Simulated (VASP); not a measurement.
## CoO: magnetic moments, functional by functional

How much do the magnetic moments of CoO depend on the functional? The starting structure is a measured crystal structure from the Crystallography Open Database. The reference starts from antiferromagnetic moments, in one pattern that fits into this cell.

Calculated with VASP 6.6.1; Kohn-Sham DFT with plane waves and PAW; PBEsol, LDA, PBE, r2SCAN and PBEsol + spin-orbit coupling.

## Step 1: Starting point

Symmetry: Fm-3m, No. 225, cubic system. The conventional cell has a = 4.258 Å, b = 4.258 Å, c = 4.258 Å, α = 90.00°, β = 90.00°, γ = 90.00°. Nearest to Co lie 6 O at 2.13 Å. O has 6 Co at 2.13 Å nearest. Farther neighbours and most contacts between anions are not listed.

## Step 2: Run with PBEsol

PBEsol restores the gradient expansion of exchange and is tuned for the cells of solids.

The input, INCAR:

```
SYSTEM = CoO
PREC = Accurate
ENCUT = 480
EDIFF = 1E-07
NELM = 200
ISMEAR = 0
SIGMA = 0.05
LREAL = .FALSE.
ALGO = Normal
GGA = PS
NBANDS = 23
ISPIN = 2
MAGMOM = 2.4 -2.4 0 0
LASPH = .TRUE.
LMAXMIX = 4
LORBIT = 11
LWAVE = .FALSE.
LCHARG = .FALSE.
KPAR = 8
```

The input, POSCAR:

```
CoO
1.0
    0.0000000000      2.1290000000      2.1290000000
    2.1290000000      0.0000000000      2.1290000000
    4.2580000000      4.2580000000      0.0000000000
Co O
2 2
Direct
    0.0000000000      0.0000000000      0.0000000000
    0.0000000000      0.0000000000      0.5000000000
    0.5000000000      0.5000000000      0.2500000000
    0.5000000000      0.5000000000      0.7500000000
```

The input, KPOINTS:

```
Automatic mesh
0
Gamma
14 14 14
0 0 0
```

PAW data sets: Co and O (PBE family, release 64).

Launch:

```bash
> mpirun -np 8 vasp_std
```

Output:

```text
[banner, memory and clock lines left out]
running    8 mpi-ranks, on    1 nodes
 distrk:  each k-point on    1 cores,    8 groups
 distr:  one band on    1 cores,    1 groups

 POSCAR found type information on POSCAR CoO
 POSCAR found :  2 types and       4 ions
|                                                                             |
|           W    W    AA    RRRRR   N    N  II  N    N   GGGG   !!!           |
|           W    W   A  A   R    R  NN   N  II  NN   N  G    G  !!!           |
|           W    W  A    A  R    R  N N  N  II  N N  N  G       !!!           |
|           W WW W  AAAAAA  RRRRR   N  N N  II  N  N N  G  GGG   !            |
|           WW  WW  A    A  R   R   N   NN  II  N   NN  G    G                |
|           W    W  A    A  R    R  N    N  II  N    N   GGGG   !!!           |
|                                                                             |
|     For optimal performance we recommend to set                             |
|       NCORE = 2 up to number-of-cores-per-socket                            |
|     NCORE specifies how many cores store one orbital (NPAR=cpu/NCORE).      |
|     This setting can greatly improve the performance of VASP for DFT.       |
|     The default, NCORE=1 might be grossly inefficient on modern             |
|     multi-core architectures or massively parallel machines. Do your        |
|     Unfortunately you need to use the default for GW and RPA                |
|     calculations (for HF NCORE is supported but not extensively tested      |
|     yet).                                                                   |
|                                                                             |

|                                                                             |
|               ----> ADVICE to this user running VASP <----                  |
|                                                                             |
|     You enforced a specific xc type in the INCAR file but a different       |
|     [... a line on the potential file left out ...]
|     I HOPE YOU KNOW WHAT YOU ARE DOING!                                     |
|                                                                             |

 LDA part: xc-table for (Slater+PW92), standard interpolation
 POSCAR, INCAR and KPOINTS ok, starting setup
 FFT: planning ... GRIDC
 FFT: planning ... GRID_SOFT
 FFT: planning ... GRID
 WAVECAR not read
 entering main loop
       N       E                     dE             d eps       ncg     rms          rms(c)
DAV:   1     0.228709416860E+03    0.22871E+03   -0.13361E+04 26840   0.150E+03
DAV:   2    -0.934171787311E+01   -0.23805E+03   -0.21689E+03 27903   0.337E+02
DAV:   3    -0.324063774697E+02   -0.23065E+02   -0.22011E+02 32117   0.122E+02
DAV:   4    -0.329435249515E+02   -0.53715E+00   -0.53576E+00 29061   0.197E+01
DAV:   5    -0.329607937580E+02   -0.17269E-01   -0.17267E-01 36266   0.327E+00    0.210E+01
DAV:   6    -0.306904906778E+02    0.22703E+01   -0.35142E+01 35757   0.962E+01    0.271E+01
DAV:   7    -0.281917144059E+02    0.24988E+01   -0.24095E+01 30167   0.838E+01    0.104E+01
DAV:   8    -0.282561900353E+02   -0.64476E-01   -0.18717E+00 34364   0.134E+01    0.572E+00
DAV:   9    -0.282089397277E+02    0.47250E-01   -0.47487E-01 44248   0.145E+01    0.291E+00
DAV:  10    -0.281963210802E+02    0.12619E-01   -0.13230E-01 36306   0.667E+00    0.139E+00
DAV:  11    -0.281813637940E+02    0.14957E-01   -0.58368E-02 41119   0.392E+00    0.447E-01
DAV:  12    -0.281882372872E+02   -0.68735E-02   -0.36391E-02 33787   0.126E+00    0.546E-01
DAV:  13    -0.281868502834E+02    0.13870E-02   -0.15645E-03 41830   0.972E-01    0.233E-01
DAV:  14    -0.281865454991E+02    0.30478E-03   -0.10531E-03 40538   0.548E-01    0.109E-01
DAV:  15    -0.281864784993E+02    0.67000E-04   -0.26229E-04 38673   0.348E-01    0.273E-02
DAV:  16    -0.281864811365E+02   -0.26371E-05   -0.39630E-05 27987   0.511E-02    0.144E-02
DAV:  17    -0.281864799146E+02    0.12218E-05   -0.30298E-06 42477   0.302E-02    0.465E-03
DAV:  18    -0.281864797146E+02    0.20005E-06   -0.11683E-06 40178   0.143E-02    0.196E-03
DAV:  19    -0.281864797232E+02   -0.85920E-08   -0.10288E-07 15033   0.432E-03
   1 F= -.28186480E+02 E0= -.28180994E+02  d E =-.109710E-01  mag=     0.0000
```

The job ended after 37 s (8 MPI ranks of Intel Xeon 6975P-C (Granite Rapids), shared host; peak memory 3.7 GiB).

The logs omit lines about the potential files and the build; timing stands in the text.

From OUTCAR (step 2):

```text
ion  position               nearest neighbor table
   1  0.000  0.000  0.000-   4 2.13   3 2.13   4 2.13   3 2.13   4 2.13   3 2.13   2 3.01   2 3.01
                             2 3.01   2 3.01   2 3.01   2 3.01
   2  0.000  0.000  0.500-   3 2.13   3 2.13   4 2.13   3 2.13   4 2.13   4 2.13   1 3.01   1 3.01
                             1 3.01   1 3.01   1 3.01   1 3.01
   3  0.500  0.500  0.250-   1 2.13   1 2.13   2 2.13   1 2.13   2 2.13   2 2.13
   4  0.500  0.500  0.750-   2 2.13   1 2.13   2 2.13   1 2.13   2 2.13   1 2.13

  LATTYP: Found a trigonal (rhomboedric) cell.
 ALAT       =     5.2149636624
 COS(alpha) =     0.8333333333

 Subroutine GETGRP returns: Found 12 space group operations
 (whereof 12 operations were pure point group operations)

The static configuration has the point symmetry D_3d.

 Found    288 irreducible k-points:

   k-points           NKPTS =    288   k-points in BZ     NKDIM =    288   number of bands    NBANDS=     23

   dimension x,y,z NGX =    24 NGY =   24 NGZ =   48
   dimension x,y,z NGXF=    48 NGYF=   48 NGZF=   96

   ENCUT  =  480.0 eV  35.28 Ry    5.94 a.u.   5.38  5.38 10.76*2*pi/ulx,y,z

   NELECT =      30.0000    total number of electrons

 k-points in reciprocal lattice and weights: Automatic mesh
   0.00000000  0.00000000  0.00000000       0.000
   0.07142857  0.00000000  0.00000000       0.002
   0.14285714  0.00000000  0.00000000       0.002
   0.21428571  0.00000000  0.00000000       0.002
   0.28571429  0.00000000  0.00000000       0.002
   0.35714286  0.00000000  0.00000000       0.002
   0.42857143  0.00000000  0.00000000       0.002
   0.50000000  0.00000000  0.00000000       0.001
   0.07142857  0.07142857  0.00000000       0.002
[...]
0.00000000  0.00000000  0.50000000       0.000
   0.50000000  0.00000000  0.50000000       0.001

 average (electrostatic) potential at core
       1 -80.8844       2 -80.8844       3 -68.2568       4 -68.2568

 E-fermi :   7.8008

 spin component 1
 k-point     1 :       0.0000    0.0000    0.0000
  band No.  band energies     occupation
    ...
     12       5.8669      1.00000
     13       5.8669      1.00000
     14       7.3192      1.00000
     15       7.3192      1.00000
     16       7.6138      1.00000
     17       8.9377      0.00000
     18       9.5810      0.00000
     19       9.5811      0.00000
     20      12.8453      0.00000
     21      17.3973      0.00000
    ...

 k-point     2 :       0.0714    0.0000    0.0000
  band No.  band energies     occupation
    ...
     12       6.0732      1.00000
     13       6.1146      1.00000
     14       7.2994      1.00000
     15       7.3649      1.00000
     16       7.6126      1.00000
     17       9.3154      0.00000
     18       9.4502      0.00000
     19       9.4988      0.00000
     20      13.1830      0.00000
     21      17.3450      0.00000
    ...

 k-point     3 :       0.1429    0.0000    0.0000
  band No.  band energies     occupation
    ...
     12       6.4296      1.00000
     13       6.5044      1.00000
     14       7.2177      1.00000
     15       7.5006      1.00000
     16       7.6446      1.00000
     17       9.2184      0.00000
     18       9.3025      0.00000
     19      10.1827      0.00000
     20      13.9724      0.00000
     21      17.2127      0.00000
    ...

 k-point     4 :       0.2143    0.0000    0.0000
  band No.  band energies     occupation
    ...
     12       6.6566      1.00000
     13       6.7590      1.00000
     14       7.1068      1.00000
     15       7.6740      0.99983
     16       7.7204      0.98852
     17       9.1193      0.00000
     18       9.1406      0.00000
     19      11.1642      0.00000
     20      14.7538      0.00000
     21      17.1300      0.00000
    ...

 k-point     5 :       0.2857    0.0000    0.0000
  band No.  band energies     occupation
    ...
     11       5.6869      1.00000
     12       6.6773      1.00000
     13       6.7998      1.00000
     14       7.0554      1.00000
     15       7.7714      0.79745
     16       7.8038      0.46710
     17       9.1823      0.00000
     18       9.2384      0.00000
     19      12.0237      0.00000
     20      14.9375      0.00000
    ...

 k-point     6 :       0.3571    0.0000    0.0000
  band No.  band energies     occupation
    ...
     10       5.6821      1.00000
     11       5.7552      1.00000
     12       6.5319      1.00000
     13       6.6797      1.00000
     14       7.1176      1.00000
     15       7.8153      0.34128
     16       7.8920      0.00497
     17       9.3850      0.00000
     18       9.4690      0.00000
     19      12.5863      0.00000
    ...

  Total       -3.4463534     -3.4463534     -3.4463534      0.9725997     -0.9725997     -0.9725997
  in kB     -143.0485358   -143.0485358   -143.0485358     40.3699069    -40.3699069    -40.3699069
  external PRESSURE =    -143.0485358 kB  Pullay stress =       0.0000000 kB

  energy-cutoff  :      480.00
  volume of cell :       38.60
      direct lattice vectors                 reciprocal lattice vectors
     0.000000000  2.129000000  2.129000000    -0.234852043  0.234852043  0.234852043
     2.129000000  0.000000000  2.129000000     0.234852043 -0.234852043  0.234852043
     4.258000000  4.258000000  0.000000000     0.117426022  0.117426022 -0.117426022

 POSITION                                       TOTAL-FORCE (eV/Angst)
 -----------------------------------------------------------------------------------
      0.00000      0.00000      0.00000        -0.000000     -0.000000     -0.000000
      2.12900      2.12900      0.00000         0.000000      0.000000     -0.000000
      2.12900      2.12900      2.12900         0.000000      0.000000      0.000000
      4.25800      4.25800      2.12900        -0.000000     -0.000000     -0.000000
 -----------------------------------------------------------------------------------
    total drift:                                0.000000     -0.000000     -0.000000

  FREE ENERGIE OF THE ION-ELECTRON SYSTEM (eV)
  ---------------------------------------------------
  free  energy   TOTEN  =       -28.1864797232 eV

  energy  without entropy=      -28.1755087660  energy(sigma->0) =      -28.18099424

 total charge
# of ion       s       p       d       tot
------------------------------------------
    1        0.296   0.358   7.166   7.820
    2        0.296   0.358   7.166   7.820
    3        1.560   3.385   0.000   4.945
    4        1.560   3.385   0.000   4.945
--------------------------------------------------
tot          3.713   7.485  14.333  25.530

 magnetization (x)
# of ion       s       p       d       tot
------------------------------------------
    1       -0.002  -0.005   2.418   2.410
    2        0.002   0.005  -2.418  -2.410
    3        0.000   0.000   0.000   0.000
    4        0.000   0.000   0.000   0.000
--------------------------------------------------
tot          0.000   0.000   0.000   0.000

[... 1 further part left out ...]
```

The PAW data sets were made with PBE, which is usual practice but a small mismatch for other functionals. At this level the cell is under a tension of 14.3 GPa, so at these settings it is away from equilibrium. Oxides and halides of Co are often magnetic insulators, and a metal at this level, without U or exact exchange, may be an artefact.

PBEsol: the moments inside the Co spheres have a mean size of 2.41 μB, and the cell carries 0.00 μB, with no gap.

## Step 3: Run with LDA

LDA, the lowest rung, knows the local density alone.

INCAR, as its differences from that of step 2:

```diff
@@ -9,3 +9,3 @@
 ALGO = Normal
-GGA = PS
+GGA = CA
 NBANDS = 23
```

POSCAR is that of step 2.

KPOINTS is that of step 2.

The projector-augmented-wave data sets are Co and O (LDA family, release 64).

Launch:

```bash
> mpirun -np 8 vasp_std
```

Output:

```text
[banner, memory and clock lines left out]
running    8 mpi-ranks, on    1 nodes
[...]
[... a notice as in an earlier step ...]

 LDA part: xc-table for (Slater(with rela. corr.)+CA(PZ))
 , standard interpolation
 POSCAR, INCAR and KPOINTS ok, starting setup
[...]
entering main loop
       N       E                     dE             d eps       ncg     rms          rms(c)
DAV:   1     0.227966389408E+03    0.22797E+03   -0.13348E+04 26832   0.151E+03
DAV:   2    -0.107629917159E+02   -0.23873E+03   -0.21791E+03 27749   0.338E+02
DAV:   3    -0.339582570102E+02   -0.23195E+02   -0.22074E+02 32153   0.122E+02
DAV:   4    -0.345184125037E+02   -0.56016E+00   -0.55871E+00 29117   0.201E+01
[...]
DAV:  16    -0.296152030851E+02    0.75839E-05   -0.15983E-05 38377   0.778E-02    0.678E-03
DAV:  17    -0.296152032389E+02   -0.15375E-06   -0.35389E-06 31651   0.177E-02    0.359E-03
DAV:  18    -0.296152031765E+02    0.62377E-07   -0.12039E-07 16928   0.365E-03
   1 F= -.29615203E+02 E0= -.29609429E+02  d E =-.115478E-01  mag=    -0.0000
```

It took 32 s on 8 MPI ranks; peak memory 3.4 GiB.

From OUTCAR (step 3):

```text
  Total       -5.3732659     -5.3732659     -5.3732659      0.9890784     -0.9890784     -0.9890784
  in kB     -223.0293096   -223.0293096   -223.0293096     41.0538919    -41.0538919    -41.0538919
  external PRESSURE =    -223.0293096 kB  Pullay stress =       0.0000000 kB

 POSITION                                       TOTAL-FORCE (eV/Angst)
 -----------------------------------------------------------------------------------
      0.00000      0.00000      0.00000         0.000000      0.000000      0.000000
      2.12900      2.12900      0.00000         0.000000     -0.000000     -0.000000
      2.12900      2.12900      2.12900        -0.000000     -0.000000     -0.000000
      4.25800      4.25800      2.12900         0.000000      0.000000      0.000000
 -----------------------------------------------------------------------------------
    total drift:                                0.000000     -0.000000     -0.000000

  FREE ENERGIE OF THE ION-ELECTRON SYSTEM (eV)
  ---------------------------------------------------
  free  energy   TOTEN  =       -29.6152031765 eV

  energy  without entropy=      -29.6036553545  energy(sigma->0) =      -29.60942927

 magnetization (x)
# of ion       s       p       d       tot
------------------------------------------
    1       -0.003  -0.005   2.336   2.328
    2        0.003   0.005  -2.336  -2.328
    3        0.000   0.000   0.000   0.000
    4        0.000   0.000   0.000   0.000
--------------------------------------------------
tot          0.000   0.000   0.000   0.000

[... 2 parts as in an earlier step ...]

[... 1 further part left out ...]
[key lines of the parts left out:]
E-fermi :   7.5974
```

LDA: the moments inside the Co spheres have a mean size of 2.33 μB, and the cell carries 0.00 μB, with no gap.

## Step 4: Run with PBE

PBE, the usual starting point, adds the gradient of the density.

INCAR, as its differences from that of step 3:

```diff
@@ -9,3 +9,3 @@
 ALGO = Normal
-GGA = CA
+GGA = PE
 NBANDS = 23
```

POSCAR is that of step 3.

KPOINTS is that of step 3.

The projector-augmented-wave data sets are Co and O (PBE family, release 64).

Launch:

```bash
> mpirun -np 8 vasp_std
```

Output:

```text
[banner, memory and clock lines left out]
running    8 mpi-ranks, on    1 nodes
[...]
[... a notice as in an earlier step ...]

 LDA part: xc-table for (Slater+PW92), standard interpolation
 POSCAR, INCAR and KPOINTS ok, starting setup
[...]
entering main loop
       N       E                     dE             d eps       ncg     rms          rms(c)
DAV:   1     0.232110109322E+03    0.23211E+03   -0.13401E+04 26824   0.150E+03
DAV:   2    -0.743623869360E+01   -0.23955E+03   -0.21787E+03 27959   0.338E+02
DAV:   3    -0.307326105512E+02   -0.23296E+02   -0.22272E+02 32019   0.122E+02
DAV:   4    -0.312626995609E+02   -0.53009E+00   -0.52889E+00 29106   0.195E+01
[...]
DAV:  21    -0.263892772049E+02   -0.21407E-05   -0.94641E-06 40759   0.266E-02    0.153E-03
DAV:  22    -0.263892775449E+02   -0.33998E-06   -0.46941E-07 28075   0.627E-03    0.847E-04
DAV:  23    -0.263892776318E+02   -0.86859E-07   -0.57943E-08 15022   0.353E-03
   1 F= -.26389278E+02 E0= -.26385116E+02  d E =-.832270E-02  mag=     0.0000
```

Elapsed: 46 s, on 8 MPI ranks; peak memory 3.7 GiB.

Parts of OUTCAR (step 4):

```text
  Total       -0.9091481     -0.9091481     -0.9091481      0.6171084     -0.6171084     -0.6171084
  in kB      -37.7362084    -37.7362084    -37.7362084     25.6144516    -25.6144516    -25.6144516
  external PRESSURE =     -37.7362084 kB  Pullay stress =       0.0000000 kB

 POSITION                                       TOTAL-FORCE (eV/Angst)
 -----------------------------------------------------------------------------------
      0.00000      0.00000      0.00000        -0.000000      0.000000      0.000000
      2.12900      2.12900      0.00000        -0.000000      0.000000      0.000000
      2.12900      2.12900      2.12900         0.000000      0.000000      0.000000
      4.25800      4.25800      2.12900        -0.000000     -0.000000     -0.000000
 -----------------------------------------------------------------------------------
    total drift:                                0.000000     -0.000000     -0.000000

  FREE ENERGIE OF THE ION-ELECTRON SYSTEM (eV)
  ---------------------------------------------------
  free  energy   TOTEN  =       -26.3892776318 eV

  energy  without entropy=      -26.3809549311  energy(sigma->0) =      -26.38511628

 magnetization (x)
# of ion       s       p       d       tot
------------------------------------------
    1       -0.002  -0.005   2.430   2.423
    2        0.002   0.005  -2.430  -2.423
    3        0.000   0.000   0.000   0.000
    4        0.000   0.000   0.000   0.000
--------------------------------------------------
tot          0.000   0.000   0.000   0.000

[... 2 parts as in an earlier step ...]

[... 1 further part left out ...]
[key lines of the parts left out:]
E-fermi :   7.9455
```

PBE: the moments inside the Co spheres have a mean size of 2.42 μB, and the cell carries 0.00 μB, with no gap.

[end of part 1 of 2]

[Lines on the potential files, build, host, timing and source positions are cut from VASP's logs without a mark.]

[Logs are printed without paths, hosts, clocks, repeated set-up lines and the standing remarks that a program may print on its own settings, such as how far it seeks lower states.]

[Hosts, paths, dates, database ids (printed as entryN), source tags and the programs' standing remarks are cut or masked in the printed files.]
